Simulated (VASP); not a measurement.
# RbScS2 (P1) in VASP: a series of runs, part 2 of 2

VASP 6.6.1. The steps go on from the part before.

## 3. Single point, r2SCAN

POSCAR

```
RbScS2
1.0
    1.9254751242      1.1116735813      7.5841335498
   -1.9254751242      1.1116735813      7.5841335498
    0.0000000000     -2.2233471626      7.5841335498
Rb Sc S
1 1 2
Direct
   -0.0154721147     -0.0108493596      0.0187609534
    0.5554388469      0.4943791124      0.4612158226
    0.2404019969      0.2289419683      0.2213254389
    0.7231056789      0.8078629411      0.7830452202
```

INCAR.step1

```
ALGO = Normal
EDIFF = 1E-4
ENCUT = 520
GGA = PE
ISMEAR = -1
LASPH = True
LCHARG = False
LREAL = False
LWAVE = True
NBANDS = 24
NELM = 100
PREC = Accurate
SIGMA = 0.069
```

INCAR.step2

```
ALGO = Normal
EDIFF = 1E-6
ENCUT = 520
ISIF = 2
ISMEAR = -1
ISTART = 1
LASPH = True
LCHARG = False
LMIXTAU = True
LREAL = False
LWAVE = False
METAGGA = R2SCAN
NBANDS = 24
NELM = 100
PREC = Accurate
SIGMA = 0.069
```

KPOINTS

```
k-points
0
Gamma
  4 4 4
```

Potentials or basis: VASP PAW PBE potentials, release 64 (Rb_sv, Sc_sv, S).

The run is started by

```bash
$ cat potpaw_PBE.64/Rb_sv/POTCAR potpaw_PBE.64/Sc_sv/POTCAR potpaw_PBE.64/S/POTCAR > POTCAR
$ cp INCAR.step1 INCAR
$ mpirun -np 1 vasp_std > vasp.out
$ cp INCAR.step2 INCAR
$ mpirun -np 1 vasp_std > vasp.out
```

OUTCAR:

```text
EDIFF = 1E-6
   ENCUT = 520
   ISIF = 2
   ISMEAR = -1
   ISTART = 1
   LASPH = True
   LREAL = False
   METAGGA = R2SCAN
   NELM = 100
   PREC = Accurate

 ion  position               nearest neighbor table
   1  0.985  0.989  0.019-   3 3.14   3 3.18   4 3.22   3 3.26   4 3.28   4 3.40   2 4.17   2 4.28
                             2 4.39   2 4.42   2 4.53
   2  0.555  0.494  0.461-   3 2.49   4 2.55   4 2.57   3 2.63   3 2.71   4 2.96   1 4.17   1 4.28
                             1 4.39   1 4.42   1 4.53
   3  0.240  0.229  0.221-   2 2.49   2 2.63   2 2.71   1 3.14   1 3.18   1 3.26
   4  0.723  0.808  0.783-   2 2.55   2 2.57   2 2.96   1 3.22   1 3.28   1 3.40

  LATTYP: Found a trigonal (rhomboedric) cell.
 ALAT       =     7.9033128691
 COS(alpha) =     0.8812899547

  Lattice vectors:

 A1 = (   1.9254751242,   1.1116735813,   7.5841335498)
 A2 = (  -1.9254751242,   1.1116735813,   7.5841335498)
 A3 = (   0.0000000000,  -2.2233471626,   7.5841335498)

Analysis of symmetry for initial positions (statically):
=====================================================================
 Subroutine PRICEL returns:
 Original cell was already a primitive cell.

[... 169 lines left out ...]
  free energy    TOTEN  =       -49.08347948 eV

  energy without entropy =      -49.08347944  energy(sigma->0) =      -49.08347946

 E-fermi :   3.4457     XC(G=0):  -9.6401

 val. band max:        2.4000639718   @ k =   0.0000   0.0000   0.0000
 cond. band min:       4.5114411145   @ k =   0.5000   0.0000   0.5000
 fundamental gap:      2.1113771427
 Fermi energy:         3.4457163110

 k-point     1 :       0.0000    0.0000    0.0000
  band No.  band energies     occupation
      1     -48.6729      2.00000
      2     -26.3255      2.00000
      3     -26.2848      2.00000
      4     -26.2489      2.00000
      5     -24.8007      2.00000
      6     -10.1577      2.00000
[... 637 lines left out ...]
     23       8.8490      0.00000
     24       9.5593      0.00000

 [... further k-points ...]
[... 5 lines left out ...]
  --------------------------------------------------------------------------------------
  -------------------------------------------------------------------------------------
  Total        0.7704499      0.2017200      0.3776057      0.4369280      0.1589675     -0.0798100
  in kB       12.6730920      3.3180815      6.2112167      7.1870060      2.6148476     -1.3127906
  external PRESSURE =       7.4007967 kB  Pullay stress =       0.0000000 kB

 VOLUME and BASIS-vectors are now :
 -----------------------------------------------------------------------------
  energy-cutoff  :      520.00
  volume of cell :       97.40
      direct lattice vectors                 reciprocal lattice vectors
     1.925475124  1.111673581  7.584133550     0.259676167  0.149924105  0.043951406
    -1.925475124  1.111673581  7.584133550    -0.259676167  0.149924105  0.043951406
     0.000000000 -2.223347163  7.584133550     0.000000000 -0.299848210  0.043951406

 POSITION                                       TOTAL-FORCE (eV/Angst)
 -----------------------------------------------------------------------------------
     -0.00890      2.15237     15.11093        -0.045975      0.104997      0.447352
      0.11757      0.14161     11.45988        -0.516252     -0.451288     -0.762537
      0.02207      0.02967      5.23813         0.084055      0.118426     -0.024307
     -0.16320     -0.03904     17.54979         0.478172      0.227865      0.339492
 -----------------------------------------------------------------------------------
    total drift:                                0.000132      0.000137     -0.002319

  FREE ENERGIE OF THE ION-ELECTRON SYSTEM (eV)
  ---------------------------------------------------
  free  energy   TOTEN  =       -49.0834794823 eV

  energy  without entropy=      -49.0834794353  energy(sigma->0) =      -49.08347946
```

Wall time 13 min (1 thread of AMD EPYC 9R45 (Zen 5), shared host); peak memory 0.56 GiB.

Results:

| Item | Value |
| --- | --- |
| Free energy | -49.0835 eV |
| Pressure | 0.7 GPa |
| Largest force | 1.025 eV/Å |
| Band gap on the k mesh | 2.11 eV (least direct gap 2.87 eV) |

Forces on the atoms (eV/Å):
```
Rb  -0.046  0.105  0.447
Sc  -0.516 -0.451 -0.763
S    0.084  0.118 -0.024
S    0.478  0.228  0.339
```

Caveat: the k points lie up to 0.48 Å⁻¹ apart; the atoms stand as in a frame of molecular dynamics; the PAW data sets were made with another functional, which shifts forces and pressure a little. A k mesh can miss the band edges.

## 4. Single point, r2SCAN

POSCAR

```
RbScS2
1.0
    1.9254751242      1.1116735813      7.5841335498
   -1.9254751242      1.1116735813      7.5841335498
    0.0000000000     -2.2233471626      7.5841335498
Rb Sc S
1 1 2
Direct
   -0.0218608078     -0.0119863619      0.0275305615
    0.5306620401      0.4948480224      0.4851583513
    0.2578766145      0.2279401072      0.2104298522
    0.7574060663      0.8112379745      0.7369888815
```

INCAR.step1

```
PREC = Accurate
ENCUT = 520
ISMEAR = -1
SIGMA = 0.069
LREAL = F
LASPH = T
NELM = 100
NBANDS = 24
GGA = PE
ALGO = Normal
EDIFF = 1E-4
LWAVE = T
LCHARG = F
```

INCAR.step2

```
PREC = Accurate
ENCUT = 520
EDIFF = 1E-6
ISMEAR = -1
SIGMA = 0.069
LREAL = F
LASPH = T
NELM = 100
ALGO = Normal
ISIF = 2
LWAVE = F
LCHARG = F
METAGGA = R2SCAN
LMIXTAU = T
NBANDS = 24
ISTART = 1
```

KPOINTS

```
regular mesh
0
Gamma
  4 4 4
```

Potentials or basis: VASP PAW PBE potentials, release 64 (Rb_sv, Sc_sv, S).

The run is started by

```bash
$ cat potpaw_PBE.64/Rb_sv/POTCAR potpaw_PBE.64/Sc_sv/POTCAR potpaw_PBE.64/S/POTCAR > POTCAR
$ cp INCAR.step1 INCAR
$ mpirun -np 1 vasp_std > vasp.out
$ cp INCAR.step2 INCAR
$ mpirun -np 1 vasp_std > vasp.out
```

OUTCAR:

```text
PREC = Accurate
   ENCUT = 520
   EDIFF = 1E-6
   ISMEAR = -1
   LREAL = F
   LASPH = T
   NELM = 100
   ISIF = 2
   METAGGA = R2SCAN
   ISTART = 1

 ion  position               nearest neighbor table
   1  0.978  0.988  0.028-   3 3.06   4 3.11   3 3.16   4 3.27   3 3.29   4 3.37   2 4.21   2 4.29
                             2 4.37   2 4.43   2 4.51   2 4.59
   2  0.531  0.495  0.485-   4 2.58   3 2.62   3 2.63   3 2.64   4 2.75   4 2.82   1 4.21   1 4.29
                             1 4.37   1 4.43   1 4.51   1 4.59
   3  0.258  0.228  0.210-   2 2.62   2 2.63   2 2.64   1 3.06   1 3.16   1 3.29
   4  0.757  0.811  0.737-   2 2.58   2 2.75   2 2.82   1 3.11   1 3.27   1 3.37

  LATTYP: Found a trigonal (rhomboedric) cell.
 ALAT       =     7.9033128691
 COS(alpha) =     0.8812899547

  Lattice vectors:

 A1 = (   1.9254751242,   1.1116735813,   7.5841335498)
 A2 = (  -1.9254751242,   1.1116735813,   7.5841335498)
 A3 = (   0.0000000000,  -2.2233471626,   7.5841335498)

Analysis of symmetry for initial positions (statically):
=====================================================================
 Subroutine PRICEL returns:
[... 170 lines left out ...]
  ---------------------------------------------------
  free energy    TOTEN  =       -49.06212890 eV

  energy without entropy =      -49.06212865  energy(sigma->0) =      -49.06212878

 E-fermi :   3.3432     XC(G=0):  -9.6627

 val. band max:        2.4196389651   @ k =   0.0000   0.0000   0.0000
 cond. band min:       4.2595598672   @ k =   0.5000   0.0000   0.5000
 fundamental gap:      1.8399209021
 Fermi energy:         3.3431546895

 k-point     1 :       0.0000    0.0000    0.0000
  band No.  band energies     occupation
      1     -48.9325      2.00000
      2     -26.5595      2.00000
      3     -26.5219      2.00000
      4     -26.4942      2.00000
      5     -24.6732      2.00000
      6     -10.1555      2.00000
[... 637 lines left out ...]
     23       8.9197      0.00000
     24       9.4319      0.00000

 [... further k-points ...]
[... 5 lines left out ...]
  --------------------------------------------------------------------------------------
  -------------------------------------------------------------------------------------
  Total       -0.1520270     -0.2447863     -0.5467622      0.2302464      0.1395846     -0.3917517
  in kB       -2.5006840     -4.0264781     -8.9936632      3.7873109      2.2960194     -6.4439038
  external PRESSURE =      -5.1736085 kB  Pullay stress =       0.0000000 kB

 VOLUME and BASIS-vectors are now :
 -----------------------------------------------------------------------------
  energy-cutoff  :      520.00
  volume of cell :       97.40
      direct lattice vectors                 reciprocal lattice vectors
     1.925475124  1.111673581  7.584133550     0.259676167  0.149924105  0.043951406
    -1.925475124  1.111673581  7.584133550    -0.259676167  0.149924105  0.043951406
     0.000000000 -2.223347163  7.584133550     0.000000000 -0.299848210  0.043951406

 POSITION                                       TOTAL-FORCE (eV/Angst)
 -----------------------------------------------------------------------------------
     -0.01901      2.12451     15.12036         0.071981      0.336071      0.421861
      0.06896      0.06136     11.45711        -0.187021      0.090256     -0.872874
      0.05764      0.07221      5.28043        -0.265893     -0.132979     -0.643697
     -0.10365      0.10524     17.48623         0.380933     -0.293348      1.094710
 -----------------------------------------------------------------------------------
    total drift:                               -0.000157      0.000009     -0.003113

  FREE ENERGIE OF THE ION-ELECTRON SYSTEM (eV)
  ---------------------------------------------------
  free  energy   TOTEN  =       -49.0621289015 eV

  energy  without entropy=      -49.0621286522  energy(sigma->0) =      -49.06212878
```

Run time: 14 min. Hardware: 1 thread of AMD EPYC 9R45 (Zen 5), shared host; peak memory 0.56 GiB.

Results:

- Free energy: -49.0621 eV
- Pressure: -0.5 GPa
- Largest force: 1.196 eV/Å
- Band gap on the k mesh: 1.84 eV (least direct gap 2.66 eV)

Forces in eV/Å, atoms in the order of the input:
```
Rb   0.072  0.336  0.422
Sc  -0.187  0.090 -0.873
S   -0.266 -0.133 -0.644
S    0.381 -0.293  1.095
```

Stress tensor (GPa, compression positive):
```
-0.25  0.38 -0.64
 0.38 -0.40  0.23
-0.64  0.23 -0.90
```

Caveat: the k points lie up to 0.48 Å⁻¹ apart; the atoms stand as in a frame of molecular dynamics; the PAW data sets were made with another functional, which shifts forces and pressure a little. r2SCAN opens gaps a little over a GGA but as a rule still falls short of measured ones.

## 5. Overview

```tsv
cell	gap on the mesh (eV)	pressure (GPa)	largest force (eV/Å)
as given, atomic positions A	2.38	2.5	1.75
as given, atomic positions B	2.11	0.7	1.03
as given, atomic positions C	1.84	-0.5	1.20
```

Alike in all rows: task single point; level r2SCAN; potentials or basis VASP PAW PBE potentials, release 64 (Rb_sv, Sc_sv, S); no spin polarisation; k mesh 4 × 4 × 4; cutoff (eV) 520; smearing fermi-dirac 0.069 eV.

Caveats: all runs use coarse meshes; the atoms stand as in a frame of molecular dynamics; the PAW data sets were made with another functional, which shifts forces and pressure a little.

Total energies depend on the potentials used, so only differences within one code and one set of settings carry meaning.
